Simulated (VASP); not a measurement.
# TiAs (P6_3/mmc) in VASP: notebook

Aim: see how the results for TiAs move with the level of theory and the settings. Levels: PBE, PBEsol, LDA. Tasks: single point, relaxation of cell and atoms.

All numbers are computed with VASP 6.6.1; they aren't measurements. Logs are shortened: lines on timing, memory, paths and dates and some standing lists are left out, and cuts for length are marked.

### Step 1. Starting point

The structure is hexagonal, space group P6_3/mmc (No. 194). Conventional cell: a = 3.680 Å, b = 3.680 Å, c = 6.024 Å, α = 90.00°, β = 90.00°, γ = 120.00°. As (site symmetry -6m2) has 6 Ti at 2.60 Å as nearest neighbours. Around Ti (site symmetry -3m) lie 6 As at 2.60 Å.

The cell is a database's computed one.

### Step 2. Single point, PBE

Contents of INCAR:

```
ALGO = Normal
EDIFF = 1E-6
ENCUT = 520
GGA = PE
ISIF = 2
ISMEAR = 0
LASPH = T
LCHARG = T
LELF = T
LREAL = F
LVHAR = T
LWAVE = F
NBANDS = 25
NELM = 60
PREC = Accurate
SIGMA = 0.014
```

Contents of KPOINTS:

```
k-points
0
Gamma
  8 8 5
```

Contents of POSCAR:

```
TiAs
1.0
    3.6801875022      0.0000000000      0.0000000000
   -1.8400937511      3.1871358676      0.0000000000
    0.0000000000      0.0000000000      6.0236670400
As Ti
2 2
Direct
    0.3333333333      0.6666666667      0.2500000000
    0.6666666667      0.3333333333      0.7500000000
    0.0000000000      0.0000000000      0.0000000000
    0.0000000000      0.0000000000      0.5000000000
```

Potentials or basis: VASP PAW PBE potentials, release 64 (As, Ti_sv).

Started as:

```bash
> cat potpaw_PBE.64/As/POTCAR potpaw_PBE.64/Ti_sv/POTCAR > POTCAR
> mpirun -np 1 vasp_std > vasp.out
```

OUTCAR:

```text
EDIFF = 1E-6
   ENCUT = 520
   GGA = PE
   ISIF = 2
   ISMEAR = 0
   LASPH = T
   LREAL = F
   NELM = 60
   PREC = Accurate

 ion  position               nearest neighbor table
   1  0.333  0.667  0.250-   3 2.60   4 2.60   3 2.60   4 2.60   3 2.60   4 2.60
   2  0.667  0.333  0.750-   3 2.60   4 2.60   3 2.60   4 2.60   3 2.60   4 2.60
   3  0.000  0.000  0.000-   1 2.60   2 2.60   2 2.60   1 2.60   2 2.60   1 2.60
   4  0.000  0.000  0.500-   1 2.60   2 2.60   2 2.60   1 2.60   2 2.60   1 2.60

  LATTYP: Found a hexagonal cell.
 ALAT       =     3.6801875022
 C/A-ratio  =     1.6367826466

  Lattice vectors:

 A1 = (   3.6801875022,   0.0000000000,   0.0000000000)
 A2 = (  -1.8400937511,   3.1871358676,   0.0000000000)
 A3 = (   0.0000000000,   0.0000000000,   6.0236670400)

Analysis of symmetry for initial positions (statically):
=====================================================================
 Subroutine PRICEL returns:
 Original cell was already a primitive cell.

 Routine SETGRP: Setting up the symmetry group for a
 hexagonal supercell.

 Subroutine GETGRP returns: Found 24 space group operations
 (whereof 12 operations were pure point group operations)
 out of a pool of 24 trial point group operations.

The static configuration has the point symmetry D_3d.
 The point group associated with its full space group is D_6h.

Analysis of symmetry for dynamics (positions and initial velocities):
=====================================================================
 Subroutine PRICEL returns:
 Original cell was already a primitive cell.

 Routine SETGRP: Setting up the symmetry group for a
 hexagonal supercell.

 Subroutine GETGRP returns: Found 24 space group operations
 (whereof 12 operations were pure point group operations)
 out of a pool of 24 trial point group operations.

The dynamic configuration has the point symmetry D_3d.
 The point group associated with its full space group is D_6h.

 Subroutine INISYM returns: Found 24 space group operations
 (whereof 12 operations are pure point group operations),
 and found     1 'primitive' translations

----------------------------------------------------------------------------------------

                                     Primitive cell

  volume of cell :      70.6531

  direct lattice vectors                    reciprocal lattice vectors
     3.680187502  0.000000000  0.000000000     0.271725286  0.156880667  0.000000000
    -1.840093751  3.187135868  0.000000000     0.000000000  0.313761334  0.000000000
     0.000000000  0.000000000  6.023667040     0.000000000  0.000000000  0.166011832

  length of vectors
     3.680187502  3.680187502  6.023667040     0.313761334  0.313761334  0.166011832

  position of ions in fractional coordinates (direct lattice)
     0.333333333  0.666666667  0.250000000
     0.666666667  0.333333333  0.750000000
     0.000000000  0.000000000  0.000000000
     0.000000000  0.000000000  0.500000000

  ion indices of the primitive-cell ions
   primitive index   ion index
                 1           1
                 2           2
                 3           3
                 4           4

----------------------------------------------------------------------------------------

 KPOINTS: k-points

Automatic generation of k-mesh.
 Grid dimensions read from file:
 generate k-points for:    8    8    5

 Generating k-lattice:

  Cartesian coordinates                     Fractional coordinates (reciprocal lattice)
     0.033965661  0.019610083  0.000000000     0.125000000 -0.000000000  0.000000000
     0.000000000  0.039220167  0.000000000     0.000000000  0.125000000  0.000000000
     0.000000000  0.000000000  0.033202366     0.000000000  0.000000000  0.200000000

  Length of vectors
     0.039220167  0.039220167  0.033202366

  Shift w.r.t. Gamma in fractional coordinates (k-lattice)
     0.000000000  0.000000000  0.000000000

 Subroutine IBZKPT returns following result:
 ===========================================

 Found     30 irreducible k-points:

 Following reciprocal coordinates:
            Coordinates               Weight
  0.000000  0.000000  0.000000      1.000000
  0.125000  0.000000  0.000000      6.000000
  0.250000  0.000000  0.000000      6.000000
  0.375000  0.000000  0.000000      6.000000
  0.500000  0.000000  0.000000      3.000000
  0.125000  0.125000  0.000000      6.000000
[... 16 lines left out ...]
  0.250000  0.000000  0.400000     12.000000
  0.375000  0.000000  0.400000     12.000000
 [... further k-points ...]
   k-points           NKPTS =     30   k-points in BZ     NKDIM =     30   number of bands    NBANDS=     25
   number of dos      NEDOS =    301   number of ions     NIONS =      4
   total plane-waves  NPLWV =  37632
   dimension x,y,z NGX =    28 NGY =   28 NGZ =   48
   dimension x,y,z NGXF=    56 NGYF=   56 NGZF=   96
   ions per type =               2   2
   NGX,Y,Z   is equivalent  to a cutoff of  12.65, 12.65, 13.25 a.u.
   NGXF,Y,Z  is equivalent  to a cutoff of  25.30, 25.30, 26.49 a.u.
 SYSTEM =  unknown system
   PREC   = accura    normal or accurate (medium, high low for compatibility)
   ISTART =      0    job   : 0-new  1-cont  2-samecut
   ICHARG =      2    charge: 1-file 2-atom 10-const
   ISPIN  =      1    spin polarized calculation?
   LNONCOLLINEAR =      F non collinear calculations
   LSORBIT =      F    spin-orbit coupling
   LASPH  =      T    aspherical Exc in radial PAW
   ENCUT  =  520.0 eV  38.22 Ry    6.18 a.u.   6.84  6.84 11.20*2*pi/ulx,y,z
   NELM   =     60;   NELMIN=  2; NELMDL= -5     # of ELM steps
   EDIFF  = 0.1E-05   stopping-criterion for ELM
   LREAL  =      F    real-space projection
[... 7 lines left out ...]
   TEBEG  =    0.0;   TEEND  =   0.0 temperature during run
   PSTRESS=    0.0 pullay stress
   NELECT =      34.0000    total number of electrons
   NUPDOWN=      -1.0000    fix difference up-down
   EMIN   =  10.00;   EMAX   =-10.00  energy-range for DOS
   EFERMI =   0.00;   METHOD = LEGACY
   ISMEAR =     0;   SIGMA  =   0.01  broadening in eV -4-tet -1-fermi 0-gaus
   EFERMI_NEDOS =   21; number of points for ismear=-14 and -15
   IALGO  =     38    algorithm
   IMIX   =      4    mixing-type and parameters
     AMIX     =   0.40;   BMIX     =  1.00
     AMIX_MAG =   1.60;   BMIX_MAG =  1.00
  volume/ion in A,a.u.               =      17.66       119.20
  Fermi-wavevector in a.u.,A,eV,Ry     =   1.282894  2.424317 22.392686  1.645816
  Thomas-Fermi vector in A             =   2.415178
   LORBIT       =      0    0 simple, 1 ext, 2 COOP (PROOUT), +10 PAW based schemes
   GGA     = PE    functional components
   LHFCALC =     F    Hartree Fock is set to
   AEXX    =    0.0000 exact exchange contribution
   IVDW    =     0    specifies the selected vdW correction
   LEPSILON=     F    determine dielectric tensor
   LRPA    =     F    only Hartree local field effects (RPA)
 non-spin polarized calculation
 Gauss-broadening in eV      SIGMA  =   0.01
  energy-cutoff  :      520.00
  volume of cell :       70.65
 maximum number of plane-waves:      1926
 NGX is ok and might be reduce to    28
   NGX = 13   NGY = 13   NGZ = 23

 number of electron      34.0000002 magnetization

 Free energy of the ion-electron system (eV)
  ---------------------------------------------------
  ext. energy  EPLUGINS =         0.00000000
  ---------------------------------------------------
  free energy    TOTEN  =       -28.63700575 eV

  energy without entropy =      -28.63570461  energy(sigma->0) =      -28.63635518

 E-fermi :   7.6761     XC(G=0): -11.0945

 val. band max:        7.6608619555   @ k =   0.2500   0.2500   0.4000
 cond. band min:       7.6775119137   @ k =   0.5000   0.0000   0.4000
 fundamental gap:      0.0166499582
 Fermi energy:         7.6761237375

 k-point     1 :       0.0000    0.0000    0.0000
  band No.  band energies     occupation
      1     -49.6970      2.00000
      2     -49.6692      2.00000
      3     -26.0154      2.00000
      4     -26.0154      2.00000
      5     -25.9853      2.00000
      6     -25.9853      2.00000
[... 17 lines left out ...]
     24      10.7351      0.00000
     25      11.9283      0.00000

 k-point     2 :       0.1250    0.0000    0.0000
  band No.  band energies     occupation
      1     -49.6963      2.00000
      2     -49.6685      2.00000
      3     -26.0250      2.00000
      4     -26.0177      2.00000
      5     -25.9932      2.00000
      6     -25.9871      2.00000
[... 17 lines left out ...]
     24      10.6941      0.00000
     25      11.5326      0.00000

 k-point     3 :       0.2500    0.0000    0.0000
  band No.  band energies     occupation
      1     -49.6946      2.00000
      2     -49.6670      2.00000
      3     -26.0482      2.00000
      4     -26.0232      2.00000
      5     -26.0123      2.00000
      6     -25.9913      2.00000
[... 17 lines left out ...]
     24      10.6653      0.00000
     25      11.1757      0.00000

 k-point     4 :       0.3750    0.0000    0.0000
  band No.  band energies     occupation
      1     -49.6930      2.00000
      2     -49.6654      2.00000
      3     -26.0712      2.00000
      4     -26.0313      2.00000
      5     -26.0286      2.00000
      6     -25.9955      2.00000
[... 17 lines left out ...]
     24      10.3838      0.00000
     25      11.8272      0.00000
[... 477 lines left out ...]
 k-point    22 :       0.1250    0.0000    0.4000
  band No.  band energies     occupation
      1     -49.6867      2.00000
      2     -49.6781      2.00000
      3     -26.0141      2.00000
      4     -26.0071      2.00000
      5     -26.0043      2.00000
      6     -25.9976      2.00000
[... 17 lines left out ...]
     24      10.8794      0.00000
     25      11.2361      0.00000

 k-point    23 :       0.2500    0.0000    0.4000
  band No.  band energies     occupation
      1     -49.6851      2.00000
      2     -49.6765      2.00000
      3     -26.0358      2.00000
      4     -26.0248      2.00000
      5     -26.0122      2.00000
      6     -26.0023      2.00000
[... 17 lines left out ...]
     24      10.7243      0.00000
     25      10.7889      0.00000

 k-point    24 :       0.3750    0.0000    0.4000
  band No.  band energies     occupation
      1     -49.6835      2.00000
      2     -49.6750      2.00000
      3     -26.0574      2.00000
      4     -26.0451      2.00000
      5     -26.0172      2.00000
      6     -26.0070      2.00000
[... 17 lines left out ...]
     24      10.8437      0.00000
     25      11.2024      0.00000

 [... further k-points ...]

------------------------ aborting loop because EDIFF is reached ----------------------------------------

  FORCE on cell =-STRESS in cart. coord.  units (eV):
  Direction    XX          YY          ZZ          XY          YZ          ZX
  --------------------------------------------------------------------------------------
  -------------------------------------------------------------------------------------
  Total        0.3183082      0.3183082      1.0382608      0.0000000      0.0000000     -0.0000000
  in kB        7.2181670      7.2181670     23.5442878      0.0000000      0.0000000     -0.0000000
  external PRESSURE =      12.6602072 kB  Pullay stress =       0.0000000 kB

 VOLUME and BASIS-vectors are now :
 -----------------------------------------------------------------------------
  energy-cutoff  :      520.00
  volume of cell :       70.65
      direct lattice vectors                 reciprocal lattice vectors
     3.680187502  0.000000000  0.000000000     0.271725286  0.156880667  0.000000000
    -1.840093751  3.187135868  0.000000000     0.000000000  0.313761334  0.000000000
     0.000000000  0.000000000  6.023667040     0.000000000  0.000000000  0.166011832

 POSITION                                       TOTAL-FORCE (eV/Angst)
 -----------------------------------------------------------------------------------
     -0.00000      2.12476      1.50592         0.000000     -0.000000      0.000000
      1.84009      1.06238      4.51775         0.000000      0.000000      0.000000
      0.00000      0.00000      0.00000        -0.000000     -0.000000      0.000000
      0.00000      0.00000      3.01183        -0.000000     -0.000000      0.000000
 -----------------------------------------------------------------------------------
    total drift:                                0.000000     -0.000000      0.000000

  FREE ENERGIE OF THE ION-ELECTRON SYSTEM (eV)
  ---------------------------------------------------
  free  energy   TOTEN  =       -28.6370057513 eV

  energy  without entropy=      -28.6357046081  energy(sigma->0) =      -28.63635518
```

It took 31 s on 1 thread of AMD EPYC 9R45 (Zen 5), shared host; peak memory 0.18 GiB.

Results:

```
Free energy            : -28.6370 eV
Pressure               : 1.3 GPa
Band gap on the k mesh : none (metal or under the smearing width)
```

[end of part 1 of 4]
